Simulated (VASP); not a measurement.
# Mn2Sb (P4/nmm) in VASP: single point with LDA

Aim: the single point of Mn2Sb with LDA.

Everything below comes from runs of VASP 6.6.1. Logs are shortened: lines on timing, memory, paths and dates and some standing lists are left out, and cuts for length are marked.

### Step 1. The cell of the first run

Symmetry: P4/nmm, No. 129, tetragonal system. The conventional cell has a = 3.915 Å, b = 3.915 Å, c = 6.557 Å, α = 90.00°, β = 90.00°, γ = 90.00°. Within 3.5 Å of Mn (site symmetry -4m2) lie 4 Sb at 2.68 Å and 8 Mn at 2.73 to 2.77 Å. Mn (site symmetry 4mm) has 12 Mn at 2.73 to 3.91 Å and 6 Sb at 2.77 to 3.73 Å within 4.0 Å. Within 3.5 Å of Sb (site symmetry 4mm) lie 9 Mn at 2.68 to 2.83 Å.

### Step 2. Single point, LDA, collinear spin, ferrimagnetic start

INCAR reads:

```
ALGO = Normal
EDIFF = 1E-7
ENCUT = 520
GGA = CA
ISIF = 2
ISMEAR = -1
ISPIN = 2
KPAR = 4
LASPH = True
LCHARG = False
LMAXMIX = 4
LORBIT = 11
LREAL = False
LWAVE = False
MAGMOM = 2.4 2.4 -3.6 -3.6 0 0
NBANDS = 44
NELM = 150
PREC = Accurate
SIGMA = 0.1
```

KPOINTS reads:

```
k-points
0
Gamma
  12 12 8
```

POSCAR reads:

```
Mn2Sb
1.0
    3.9148800000      0.0000000000      0.0000000000
    0.0000000000      3.9148800000      0.0000000000
    0.0000000000      0.0000000000      6.5570000000
Mn Sb
4 2
Direct
    0.0000000000      0.0000000000      0.0000000000
    0.5000000000      0.5000000000      0.0000000000
    0.5000000000      0.0000000000      0.2897000000
    0.0000000000      0.5000000000      0.7103000000
    0.5000000000      0.0000000000      0.7207000000
    0.0000000000      0.5000000000      0.2793000000
```

Potentials or basis: VASP PAW LDA potentials, release 64 (Mn_pv, Sb).

Started as:

```sh
> cat potpaw_LDA.64/Mn_pv/POTCAR potpaw_LDA.64/Sb/POTCAR > POTCAR
> mpirun -np 4 vasp_std > vasp.out
```

OUTCAR:

```text
EDIFF = 1E-7
   ENCUT = 520
   GGA = CA
   ISIF = 2
   ISMEAR = -1
   ISPIN = 2
   LASPH = True
   LORBIT = 11
   LREAL = False
   NELM = 150
   PREC = Accurate

 ion  position               nearest neighbor table
   1  0.000  0.000  0.000-   5 2.68   6 2.68   6 2.68   5 2.68   4 2.73   3 2.73   3 2.73   4 2.73
                             2 2.77   2 2.77   2 2.77   2 2.77
   2  0.500  0.500  0.000-   5 2.68   6 2.68   5 2.68   6 2.68   3 2.73   3 2.73   4 2.73   4 2.73
                             1 2.77   1 2.77   1 2.77   1 2.77
   3  0.500  0.000  0.290-   1 2.73   2 2.73   2 2.73   1 2.73   6 2.77   6 2.77   6 2.77   6 2.77
                             5 2.83
   4  0.000  0.500  0.710-   1 2.73   2 2.73   1 2.73   2 2.73   5 2.77   5 2.77   5 2.77   5 2.77
                             6 2.83
   5  0.500  0.000  0.721-   1 2.68   2 2.68   2 2.68   1 2.68   4 2.77   4 2.77   4 2.77   4 2.77
                             3 2.83
   6  0.000  0.500  0.279-   1 2.68   2 2.68   1 2.68   2 2.68   3 2.77   3 2.77   3 2.77   3 2.77
                             4 2.83

  LATTYP: Found a simple tetragonal cell.
 ALAT       =     3.9148800000
 C/A-ratio  =     1.6748916953

  Lattice vectors:

 A1 = (   3.9148800000,   0.0000000000,   0.0000000000)
 A2 = (   0.0000000000,   3.9148800000,   0.0000000000)
 A3 = (   0.0000000000,   0.0000000000,   6.5570000000)

Analysis of symmetry for initial positions (statically):
=====================================================================
 Subroutine PRICEL returns:
 Original cell was already a primitive cell.

 Routine SETGRP: Setting up the symmetry group for a
 simple tetragonal supercell.

 Subroutine GETGRP returns: Found 16 space group operations
 (whereof  8 operations were pure point group operations)
 out of a pool of 16 trial point group operations.

The static configuration has the point symmetry D_2d.
 The point group associated with its full space group is D_4h.

Analysis of symmetry for dynamics (positions and initial velocities):
=====================================================================
 Subroutine PRICEL returns:
 Original cell was already a primitive cell.

 Routine SETGRP: Setting up the symmetry group for a
 simple tetragonal supercell.

 Subroutine GETGRP returns: Found 16 space group operations
 (whereof  8 operations were pure point group operations)
 out of a pool of 16 trial point group operations.

The dynamic configuration has the point symmetry D_2d.
 The point group associated with its full space group is D_4h.

Analysis of structural, dynamic, and magnetic symmetry:
=====================================================================
 Subroutine PRICEL returns:
 Original cell was already a primitive cell.

 Routine SETGRP: Setting up the symmetry group for a
 simple tetragonal supercell.

 Subroutine GETGRP returns: Found 16 space group operations
 (whereof  8 operations were pure point group operations)
 out of a pool of 16 trial point group operations.

The overall configuration has the point symmetry D_2d.
 The point group associated with its full space group is D_4h.

 Subroutine INISYM returns: Found 16 space group operations
 (whereof  8 operations are pure point group operations),
 and found     1 'primitive' translations

----------------------------------------------------------------------------------------

                                     Primitive cell

  volume of cell :     100.4945

  direct lattice vectors                    reciprocal lattice vectors
     3.914880000  0.000000000  0.000000000     0.255435671  0.000000000  0.000000000
     0.000000000  3.914880000  0.000000000     0.000000000  0.255435671  0.000000000
     0.000000000  0.000000000  6.557000000     0.000000000  0.000000000  0.152508769

  length of vectors
     3.914880000  3.914880000  6.557000000     0.255435671  0.255435671  0.152508769

  position of ions in fractional coordinates (direct lattice)
     0.000000000  0.000000000  0.000000000
     0.500000000  0.500000000  0.000000000
[... 44 lines left out ...]
  0.166667  0.000000  0.000000      4.000000
  0.250000  0.000000  0.000000      4.000000
  0.333333  0.000000  0.000000      4.000000
  0.416667  0.000000  0.000000      4.000000
[... 16 lines left out ...]
  0.333333  0.333333  0.000000      4.000000
  0.416667  0.333333  0.000000      8.000000
 [... further k-points ...]
   k-points           NKPTS =    140   k-points in BZ     NKDIM =    140   number of bands    NBANDS=     44
   number of dos      NEDOS =    301   number of ions     NIONS =      6
   total plane-waves  NPLWV =  45000
   dimension x,y,z NGX =    30 NGY =   30 NGZ =   50
   dimension x,y,z NGXF=    60 NGYF=   60 NGZF=  100
   ions per type =               4   2
   NGX,Y,Z   is equivalent  to a cutoff of  12.74, 12.74, 12.68 a.u.
   NGXF,Y,Z  is equivalent  to a cutoff of  25.48, 25.48, 25.35 a.u.
 SYSTEM =  unknown system
   PREC   = accura    normal or accurate (medium, high low for compatibility)
   ISTART =      0    job   : 0-new  1-cont  2-samecut
   ICHARG =      2    charge: 1-file 2-atom 10-const
   ISPIN  =      2    spin polarized calculation?
   LNONCOLLINEAR =      F non collinear calculations
   LSORBIT =      F    spin-orbit coupling
   LASPH  =      T    aspherical Exc in radial PAW
   ENCUT  =  520.0 eV  38.22 Ry    6.18 a.u.   7.28  7.28 12.19*2*pi/ulx,y,z
   NELM   =    150;   NELMIN=  2; NELMDL= -5     # of ELM steps
   EDIFF  = 0.1E-06   stopping-criterion for ELM
   LREAL  =      F    real-space projection
   EDIFFG = 0.1E-05   stopping-criterion for IOM
   NSW    =      0    number of steps for IOM
   IBRION =     -1    ionic relax: 0-MD 1-quasi-New 2-CG
   NFREE  =      0    steps in history (QN), initial steepest desc. (CG)
   ISIF   =      2    stress and relaxation
   ISYM   =      2    0-nonsym 1-usesym 2-fastsym
   POTIM  = 0.5000    time-step for ionic-motion
   TEBEG  =    0.0;   TEEND  =   0.0 temperature during run
   PSTRESS=    0.0 pullay stress
   NELECT =      62.0000    total number of electrons
   NUPDOWN=      -1.0000    fix difference up-down
   EMIN   =  10.00;   EMAX   =-10.00  energy-range for DOS
   EFERMI =   0.00;   METHOD = LEGACY
   ISMEAR =    -1;   SIGMA  =   0.10  broadening in eV -4-tet -1-fermi 0-gaus
   EFERMI_NEDOS =   21; number of points for ismear=-14 and -15
   IALGO  =     38    algorithm
   IMIX   =      4    mixing-type and parameters
     AMIX     =   0.40;   BMIX     =  1.00
     AMIX_MAG =   1.60;   BMIX_MAG =  1.00
  volume/ion in A,a.u.               =      16.75       113.03
  Fermi-wavevector in a.u.,A,eV,Ry     =   1.393664  2.633643 26.426581  1.942299
  Thomas-Fermi vector in A             =   2.517288
   LORBIT       =     11    0 simple, 1 ext, 2 COOP (PROOUT), +10 PAW based schemes
   GGA     = CA    functional components
   LHFCALC =     F    Hartree Fock is set to
   AEXX    =    0.0000 exact exchange contribution
   IVDW    =     0    specifies the selected vdW correction
   LEPSILON=     F    determine dielectric tensor
   LRPA    =     F    only Hartree local field effects (RPA)
 spin polarized calculation
  energy-cutoff  :      520.00
  volume of cell :      100.49
 maximum number of plane-waves:      2744
 NGX is ok and might be reduce to    30
   NGX = 15   NGY = 15   NGZ = 25

 number of electron      61.9999883 magnetization      -2.8230159

 Free energy of the ion-electron system (eV)
  ---------------------------------------------------
  ext. energy  EPLUGINS =         0.00000000
  ---------------------------------------------------
  free energy    TOTEN  =       -48.50531446 eV

  energy without entropy =      -48.33404991  energy(sigma->0) =      -48.41968219

 E-fermi :   8.9793     XC(G=0): -11.9773

 val. band max:        8.9778885261   @ k =   0.4167   0.1667   0.2500
 cond. band min:       8.9800769083   @ k =   0.2500   0.0833   0.5000
 fundamental gap:      0.0021883821
 Fermi energy:         8.9793401537

 spin component 1

 k-point     1 :       0.0000    0.0000    0.0000
  band No.  band energies     occupation
      1     -39.3552      1.00000
      2     -39.3239      1.00000
      3     -39.3179      1.00000
      4     -39.3179      1.00000
      5     -39.1955      1.00000
      6     -39.1955      1.00000
[... 1093 lines left out ...]
     42      12.4534      0.00000
     43      14.2235      0.00000

 [... further k-points ...]

 spin component 2

 k-point     1 :       0.0000    0.0000    0.0000
  band No.  band energies     occupation
      1     -40.1242      1.00000
      2     -40.1240      1.00000
      3     -40.0535      1.00000
      4     -40.0535      1.00000
      5     -40.0522      1.00000
      6     -40.0522      1.00000
[... 1093 lines left out ...]
     42      12.3432      0.00000
     43      13.8277      0.00000

 [... further k-points ...]

 [bands above 43 left out]

------------------------ aborting loop because EDIFF is reached ----------------------------------------

  FORCE on cell =-STRESS in cart. coord.  units (eV):
  Direction    XX          YY          ZZ          XY          YZ          ZX
  --------------------------------------------------------------------------------------
  -------------------------------------------------------------------------------------
  Total       -7.0156560     -7.0156560     -8.8706579      0.0000000      0.0000000      0.0000000
  in kB     -111.8502020   -111.8502020   -141.4243915      0.0000000      0.0000000      0.0000000
  external PRESSURE =    -121.7082652 kB  Pullay stress =       0.0000000 kB

 VOLUME and BASIS-vectors are now :
 -----------------------------------------------------------------------------
  energy-cutoff  :      520.00
  volume of cell :      100.49
      direct lattice vectors                 reciprocal lattice vectors
     3.914880000  0.000000000  0.000000000     0.255435671  0.000000000  0.000000000
     0.000000000  3.914880000  0.000000000     0.000000000  0.255435671  0.000000000
     0.000000000  0.000000000  6.557000000     0.000000000  0.000000000  0.152508769

 POSITION                                       TOTAL-FORCE (eV/Angst)
 -----------------------------------------------------------------------------------
      0.00000      0.00000      0.00000        -0.000000      0.000000      0.000000
      1.95744      1.95744      0.00000        -0.000000     -0.000000      0.000000
      1.95744      0.00000      1.89956         0.000000     -0.000000     -0.536315
      0.00000      1.95744      4.65744        -0.000000      0.000000      0.536315
      1.95744      0.00000      4.72563        -0.000000      0.000000     -0.152235
      0.00000      1.95744      1.83137        -0.000000      0.000000      0.152235
 -----------------------------------------------------------------------------------
    total drift:                                0.000000      0.000000      0.000000

  FREE ENERGIE OF THE ION-ELECTRON SYSTEM (eV)
  ---------------------------------------------------
  free  energy   TOTEN  =       -48.5053144632 eV

  energy  without entropy=      -48.3340499116  energy(sigma->0) =      -48.41968219

 total charge

# of ion       s       p       d       tot
------------------------------------------
    1        0.295   6.277   5.171  11.744
    2        0.295   6.277   5.171  11.744
    3        0.291   6.214   5.089  11.594
    4        0.291   6.214   5.089  11.594
    5        1.103   1.354   0.081   2.538
    6        1.103   1.354   0.081   2.538
--------------------------------------------------
tot          3.379  27.691  20.682  51.752

 magnetization (x)

# of ion       s       p       d       tot
------------------------------------------
    1        0.014   0.016   1.850   1.880
    2        0.014   0.016   1.850   1.880
    3       -0.043  -0.031  -3.115  -3.189
    4       -0.043  -0.031  -3.115  -3.189
    5       -0.005   0.004  -0.004  -0.005
    6       -0.005   0.004  -0.004  -0.005
--------------------------------------------------
tot         -0.067  -0.023  -2.538  -2.629
```

It took 6.8 min on 4 MPI ranks of Intel Xeon 6975P-C (Granite Rapids), shared host; peak memory 0.81 GiB.

What came out:

```yaml
Free_energy: -48.5053 eV
Pressure: -12.2 GPa
Largest_force: 0.536 eV/Å
Net_moment: -2.82 μB per cell
Site_moments: Mn +1.88, -3.19 (each value once); Sb -0.01 μB
Valence_electrons_inside_the_program's_atomic_spheres: Mn 11.74, 11.59 (each value once); Sb 2.54
```

Forces in eV/Å, atoms in the order of the input:
```
Mn   0.000  0.000  0.000
Mn   0.000  0.000  0.000
Mn   0.000  0.000 -0.536
Mn   0.000  0.000  0.536
Sb   0.000  0.000 -0.152
Sb   0.000  0.000  0.152
```

Stress tensor (GPa, compression positive):
```
-11.19   0.00   0.00
  0.00 -11.19   0.00
  0.00   0.00 -14.14
```

Caveat: spin-orbit coupling is left out, which moves the levels of the heavy elements.
